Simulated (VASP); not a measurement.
# LuAgO2 (R-3m) in VASP: notebook

LuAgO2 is run at these levels: PBEsol; tasks: single point.

Program: VASP 6.6.1. These are calculated values, not measurements. Logs are shortened: lines on timing, memory, paths and dates and some standing lists are left out, and cuts for length are marked.

### Step 1. The cell of the first run

Symmetry: R-3m, No. 166, trigonal system. The conventional cell has a = 3.346 Å, b = 3.346 Å, c = 18.408 Å, α = 90.00°, β = 90.00°, γ = 120.00°. Lu (site symmetry -3m) has 6 O at 2.19 Å within 2.9 Å. Within 2.7 Å of Ag (site symmetry -3m) lie 2 O at 2.03 Å. Within 2.7 Å of O (site symmetry 3m) lie 1 Ag at 2.03 Å and 3 Lu at 2.19 Å.

### Step 2. Single point, PBEsol

INCAR

```
  PREC = Accurate
  ENCUT = 520
  EDIFF = 1E-6
  ISMEAR = 0
  SIGMA = 0.01
  LREAL = F
  LASPH = T
  NELM = 100
  ALGO = Normal
  ISIF = 2
  LWAVE = F
  LCHARG = F
  GGA = PS
  NBANDS = 32
```

KPOINTS

```
Automatic mesh
0
Gamma
  8 8 8
```

POSCAR

```
LuAgO2
1.0
    1.6728649439      0.9658290257      6.1361306934
   -1.6728649439      0.9658290257      6.1361306934
    0.0000000000     -1.9316580513      6.1361306934
Lu Ag O
1 1 2
Direct
    0.5000000000      0.5000000000      0.5000000000
    0.0000000000      0.0000000000      0.0000000000
    0.8899622769      0.8899622769      0.8899622769
    0.1100377231      0.1100377231      0.1100377231
```

Potentials or basis: VASP PAW PBE potentials, release 64 (Lu, Ag, O).

Run with:

```bash
$ cat potpaw_PBE.64/Lu/POTCAR potpaw_PBE.64/Ag/POTCAR potpaw_PBE.64/O/POTCAR > POTCAR
$ mpirun -np 1 vasp_std > vasp.out
```

OUTCAR:

```text
PREC = Accurate
   ENCUT = 520
   EDIFF = 1E-6
   ISMEAR = 0
   LREAL = F
   LASPH = T
   NELM = 100
   ISIF = 2
   GGA = PS

 ion  position               nearest neighbor table
   1  0.500  0.500  0.500-   4 2.19   3 2.19   4 2.19   4 2.19   3 2.19   3 2.19   2 3.63   2 3.63
                             2 3.63   2 3.63   2 3.63   2 3.63
   2  0.000  0.000  0.000-   3 2.03   4 2.03   1 3.63   1 3.63   1 3.63   1 3.63   1 3.63   1 3.63

   3  0.890  0.890  0.890-   2 2.03   1 2.19   1 2.19   1 2.19
   4  0.110  0.110  0.110-   2 2.03   1 2.19   1 2.19   1 2.19

  LATTYP: Found a trigonal (rhomboedric) cell.
 ALAT       =     6.4329932935
 COS(alpha) =     0.8647536482

  Lattice vectors:

 A1 = (   1.6728649439,   0.9658290257,   6.1361306934)
 A2 = (  -1.6728649439,   0.9658290257,   6.1361306934)
 A3 = (   0.0000000000,  -1.9316580513,   6.1361306934)

Analysis of symmetry for initial positions (statically):
=====================================================================
 Subroutine PRICEL returns:
 Original cell was already a primitive cell.

 Routine SETGRP: Setting up the symmetry group for a
 trigonal (rhombohedral) supercell.

 Subroutine GETGRP returns: Found 12 space group operations
 (whereof 12 operations were pure point group operations)
 out of a pool of 12 trial point group operations.

The static configuration has the point symmetry D_3d.

Analysis of symmetry for dynamics (positions and initial velocities):
=====================================================================
 Subroutine PRICEL returns:
 Original cell was already a primitive cell.

 Routine SETGRP: Setting up the symmetry group for a
 trigonal (rhombohedral) supercell.

 Subroutine GETGRP returns: Found 12 space group operations
 (whereof 12 operations were pure point group operations)
 out of a pool of 12 trial point group operations.

The dynamic configuration has the point symmetry D_3d.

 Subroutine INISYM returns: Found 12 space group operations
 (whereof 12 operations are pure point group operations),
 and found     1 'primitive' translations

----------------------------------------------------------------------------------------

                                     Primitive cell

  volume of cell :      59.4849

[... 89 lines left out ...]
   LASPH  =      T    aspherical Exc in radial PAW
   ENCUT  =  520.0 eV  38.22 Ry    6.18 a.u.  11.96 11.96 11.96*2*pi/ulx,y,z
   NELM   =    100;   NELMIN=  2; NELMDL= -5     # of ELM steps
   EDIFF  = 0.1E-05   stopping-criterion for ELM
   LREAL  =      F    real-space projection
   EDIFFG = 0.1E-04   stopping-criterion for IOM
   NSW    =      0    number of steps for IOM
   IBRION =     -1    ionic relax: 0-MD 1-quasi-New 2-CG
   NFREE  =      0    steps in history (QN), initial steepest desc. (CG)
   ISIF   =      2    stress and relaxation
   ISYM   =      2    0-nonsym 1-usesym 2-fastsym
   POTIM  = 0.5000    time-step for ionic-motion
   TEBEG  =    0.0;   TEEND  =   0.0 temperature during run
   PSTRESS=    0.0 pullay stress
   NELECT =      48.0000    total number of electrons
   NUPDOWN=      -1.0000    fix difference up-down
   EMIN   =  10.00;   EMAX   =-10.00  energy-range for DOS
   EFERMI =   0.00;   METHOD = LEGACY
   ISMEAR =     0;   SIGMA  =   0.01  broadening in eV -4-tet -1-fermi 0-gaus
   EFERMI_NEDOS =   21; number of points for ismear=-14 and -15
   IALGO  =     38    algorithm
   IMIX   =      4    mixing-type and parameters
     AMIX     =   0.40;   BMIX     =  1.00
     AMIX_MAG =   1.60;   BMIX_MAG =  1.00
  volume/ion in A,a.u.               =      14.87       100.36
  Fermi-wavevector in a.u.,A,eV,Ry     =   1.524121  2.880172 31.605603  2.322946
  Thomas-Fermi vector in A             =   2.632472
   LORBIT       =      0    0 simple, 1 ext, 2 COOP (PROOUT), +10 PAW based schemes
   GGA     = PS    functional components
   LHFCALC =     F    Hartree Fock is set to
   AEXX    =    0.0000 exact exchange contribution
   IVDW    =     0    specifies the selected vdW correction
   LEPSILON=     F    determine dielectric tensor
   LRPA    =     F    only Hartree local field effects (RPA)
 non-spin polarized calculation
 Gauss-broadening in eV      SIGMA  =   0.01
  energy-cutoff  :      520.00
  volume of cell :       59.48
 maximum number of plane-waves:      1619
   NGX = 23   NGY = 23   NGZ = 23

 number of electron      48.0000004 magnetization

 Free energy of the ion-electron system (eV)
  ---------------------------------------------------
  ext. energy  EPLUGINS =         0.00000000
  ---------------------------------------------------
  free energy    TOTEN  =       -27.72191864 eV

  energy without entropy =      -27.72191864  energy(sigma->0) =      -27.72191864

 E-fermi :   2.9049     XC(G=0): -11.3352

 val. band max:        2.7733344296   @ k =   0.5000   0.0000   0.0000
 cond. band min:       4.9733642881   @ k =   0.0000   0.0000   0.0000
 fundamental gap:      2.2000298585
 Fermi energy:         2.9049230585

 k-point     1 :       0.0000    0.0000    0.0000
  band No.  band energies     occupation
      1     -50.9381      2.00000
      2     -22.0960      2.00000
      3     -21.4867      2.00000
      4     -21.4867      2.00000
      5     -15.1056      2.00000
      6     -13.5862      2.00000
[... 829 lines left out ...]
     31      13.4989      0.00000
     32      13.6284      0.00000

 [... further k-points ...]

------------------------ aborting loop because EDIFF is reached ----------------------------------------

  FORCE on cell =-STRESS in cart. coord.  units (eV):
  Direction    XX          YY          ZZ          XY          YZ          ZX
  --------------------------------------------------------------------------------------
  -------------------------------------------------------------------------------------
  Total        1.7656653      1.7656653      1.6057485      0.0000000      0.0000000     -0.0000000
  in kB       47.5567303     47.5567303     43.2495042      0.0000000      0.0000000     -0.0000000
  external PRESSURE =      46.1209883 kB  Pullay stress =       0.0000000 kB

 VOLUME and BASIS-vectors are now :
 -----------------------------------------------------------------------------
  energy-cutoff  :      520.00
  volume of cell :       59.48
      direct lattice vectors                 reciprocal lattice vectors
     1.672864944  0.965829026  6.136130693     0.298888444  0.172563324  0.054323050
    -1.672864944  0.965829026  6.136130693    -0.298888444  0.172563324  0.054323050
     0.000000000 -1.931658051  6.136130693     0.000000000 -0.345126647  0.054323050

 POSITION                                       TOTAL-FORCE (eV/Angst)
 -----------------------------------------------------------------------------------
      0.00000      0.00000      9.20420         0.000000     -0.000000      0.000000
      0.00000      0.00000      0.00000        -0.000000     -0.000000      0.000000
      0.00000      0.00000     16.38277         0.000000      0.000000      0.095601
      0.00000      0.00000      2.02562         0.000000     -0.000000     -0.095601
 -----------------------------------------------------------------------------------
    total drift:                               -0.000000      0.000000     -0.000000

  FREE ENERGIE OF THE ION-ELECTRON SYSTEM (eV)
  ---------------------------------------------------
  free  energy   TOTEN  =       -27.7219186351 eV

  energy  without entropy=      -27.7219186351  energy(sigma->0) =      -27.72191864
```

Run time: 2.8 min. Hardware: 1 thread of Intel Xeon 6975P-C (Granite Rapids), shared host; peak memory 0.41 GiB.

What came out:

* Free energy: -27.7219 eV
* Pressure: 4.6 GPa
* Largest force: 0.096 eV/Å
* Band gap on the k mesh: 2.20 eV (least direct gap 2.90 eV)

Forces in eV/Å, atoms in the order of the input:
```
Lu   0.000  0.000  0.000
Ag   0.000  0.000  0.000
O    0.000  0.000  0.096
O    0.000  0.000 -0.096
```

Caveat: the cell stands under pressure; the PAW data sets were made with another functional, which shifts forces and pressure a little; spin-orbit coupling is left out, which moves the levels of the heavy elements.

### Step 3. Single point, PBEsol

INCAR

```
SYSTEM = LuAgO2
PREC = Accurate
ENCUT = 520
EDIFF = 1E-7
ISMEAR = 0
SIGMA = 0.01
LREAL = .FALSE.
LASPH = .TRUE.
NELM = 60
ALGO = Normal
ISIF = 2
LWAVE = .FALSE.
LCHARG = .TRUE.
GGA = PS
LELF = .TRUE.
LVHAR = .TRUE.
NBANDS = 32
```

KPOINTS

```
Automatic mesh
0
G
  8 8 8
  0 0 0
```

POSCAR is that of step 2.

Potentials or basis: VASP PAW PBE potentials, release 64 (Lu, Ag, O).

Run with:

```bash
$ cat potpaw_PBE.64/Lu/POTCAR potpaw_PBE.64/Ag/POTCAR potpaw_PBE.64/O/POTCAR > POTCAR
$ mpirun -np 1 vasp_std > vasp.out
```

Wall time 2.8 min (1 thread of Intel Xeon 6975P-C (Granite Rapids), shared host); peak memory 0.41 GiB.

The run converged. Its results:

| Property | Result |
| --- | --- |
| Free energy | -27.7219 eV |
| Pressure | 4.6 GPa |
| Largest force | 0.096 eV/Å |
| Band gap on the k mesh | 2.20 eV (least direct gap 2.90 eV) |

Forces in eV/Å, atoms in the order of the input:
```
Lu   0.000  0.000  0.000
Ag   0.000  0.000  0.000
O    0.000  0.000  0.096
O    0.000  0.000 -0.096
```

Stress tensor (GPa, compression positive):
```
4.72 0.00 0.00
0.00 4.72 0.00
0.00 0.00 4.29
```

Levels at points of the mesh, in eV from the valence-band top:
```tsv
k point	band 22	band 23	band 24	band 25	band 26	band 27
(0.00, 0.00, 0.00)	-1.34	-0.81	-0.81	2.20	6.05	6.05
(0.50, 0.00, 0.00)	-0.89	-0.64	0.00	2.90	4.86	6.07
(0.50, 0.50, 0.00)	-1.46	-1.32	-0.35	3.47	4.85	6.00
(0.50, 0.50, 0.50)	-1.83	-0.21	-0.21	3.86	3.96	5.99
```

Caveat: the cell stands under pressure; the PAW data sets were made with another functional, which shifts forces and pressure a little; spin-orbit coupling is left out, which moves the levels of the heavy elements. A k mesh can miss the band edges.

### Step 4. Single point, PBEsol

This run uses another cell than the first one, of 15.10 Å³/atom.

INCAR

```
SYSTEM = LuAgO2
PREC = Accurate
ENCUT = 520
EDIFF = 1E-7
ISMEAR = 0
SIGMA = 0.01
LREAL = .FALSE.
LASPH = .TRUE.
NELM = 100
ALGO = Normal
ISIF = 2
LWAVE = .FALSE.
LCHARG = .FALSE.
GGA = PS
NBANDS = 32
```

KPOINTS

```
regular mesh
0
G
  8 8 8
  0 0 0
```

POSCAR

```
LuAgO2
1.0
    1.6839659582      0.9722381993      6.1487299067
   -1.6839659582      0.9722381993      6.1487299067
    0.0000000000     -1.9444763985      6.1487299067
Lu Ag O
1 1 2
Direct
    0.5000000000      0.5000000000      0.5000000000
    0.0000000000      0.0000000000      0.0000000000
    0.8897307015      0.8897307015      0.8897307015
    0.1102692985      0.1102692985      0.1102692985
```

Run with:

```bash
$ cat potpaw_PBE.64/Lu/POTCAR potpaw_PBE.64/Ag/POTCAR potpaw_PBE.64/O/POTCAR > POTCAR
$ mpirun -np 1 vasp_std > vasp.out
```

It took 2.8 min on 1 thread of Intel Xeon 6975P-C (Granite Rapids), shared host; peak memory 0.42 GiB.

The run converged. Its results:

```yaml
Free_energy: -27.7430 eV
Pressure: 2.5 GPa
Largest_force: 0.091 eV/Å
Band_gap_on_the_k_mesh: 2.18 eV (least direct gap 2.93 eV)
```

Forces in eV/Å, atoms in the order of the input:
```
Lu   0.000  0.000  0.000
Ag   0.000  0.000  0.000
O    0.000  0.000  0.091
O    0.000  0.000 -0.091
```

Stress tensor (GPa, compression positive):
```
2.69 0.00 0.00
0.00 2.69 0.00
0.00 0.00 2.27
```

Levels at points of the mesh, in eV from the valence-band top:
```csv
k point,band 20,band 21,band 22,band 23,band 24,band 25,band 26,band 27,band 28,band 29
"(0.00, 0.00, 0.00)",-1.84,-1.84,-1.35,-0.80,-0.80,2.18,6.05,6.05,6.35,6.36
"(0.50, 0.00, 0.00)",-2.17,-2.05,-0.87,-0.64,0.00,2.93,4.89,6.00,7.59,8.23
"(0.50, 0.50, 0.00)",-1.98,-1.49,-1.45,-1.33,-0.34,3.49,4.89,5.93,6.71,8.30
"(0.50, 0.50, 0.50)",-2.21,-2.13,-1.84,-0.20,-0.20,3.83,3.93,5.98,5.98,7.46
```

Caveat: the PAW data sets were made with another functional, which shifts forces and pressure a little; spin-orbit coupling is left out, which moves the levels of the heavy elements.
